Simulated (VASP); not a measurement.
Here is a VASP 6.6.1 calculation.

The input INCAR:

```
SYSTEM = MoPd
ALGO = Normal
EDIFF = 1E-6
ENCUT = 520
GGA = PS
ISIF = 2
ISMEAR = -1
LASPH = .TRUE.
LCHARG = .FALSE.
LREAL = .FALSE.
LWAVE = .FALSE.
NBANDS = 19
NELM = 60
PREC = Accurate
SIGMA = 0.1
```

Contents of KPOINTS:

```
k-points
0
G
  9 9 5
  0 0 0
```

The input POSCAR:

```
MoPd
1.0
    2.7466892379      0.0000000000      0.0000000000
   -1.3733446189      2.3787026563      0.0000000000
    0.0000000000      0.0000000000      4.5147941578
Mo Pd
1 1
Direct
    0.6666666667      0.3333333333      0.5000000000
    0.3333333333      0.6666666667      0.0000000000
```

Potentials or basis: VASP PAW PBE potentials, release 64 (Mo_sv, Pd).

Run with:

```sh
$ cat potpaw_PBE.64/Mo_sv/POTCAR potpaw_PBE.64/Pd/POTCAR > POTCAR
$ mpirun -np 1 vasp_std > vasp.out
```

**Question.** What does it give for the pressure?

**Answer.** 0.1 GPa.

**Question.** Estimate the band gap on the k mesh.

**Answer.** Zero (bands 12 and 13 overlap by 2.01 eV).

Stress tensor (GPa, compression positive):
```
0.07 0.00 0.00
0.00 0.07 0.00
0.00 0.00 0.17
```

Caveat: the PAW data sets were made with another functional, which shifts forces and pressure a little.

Time and hardware: the PBEsol single point behind this (2 atoms in its input) took 20 s of wall time on one MPI rank of Intel Xeon 8259CL. The host was shared with other jobs.
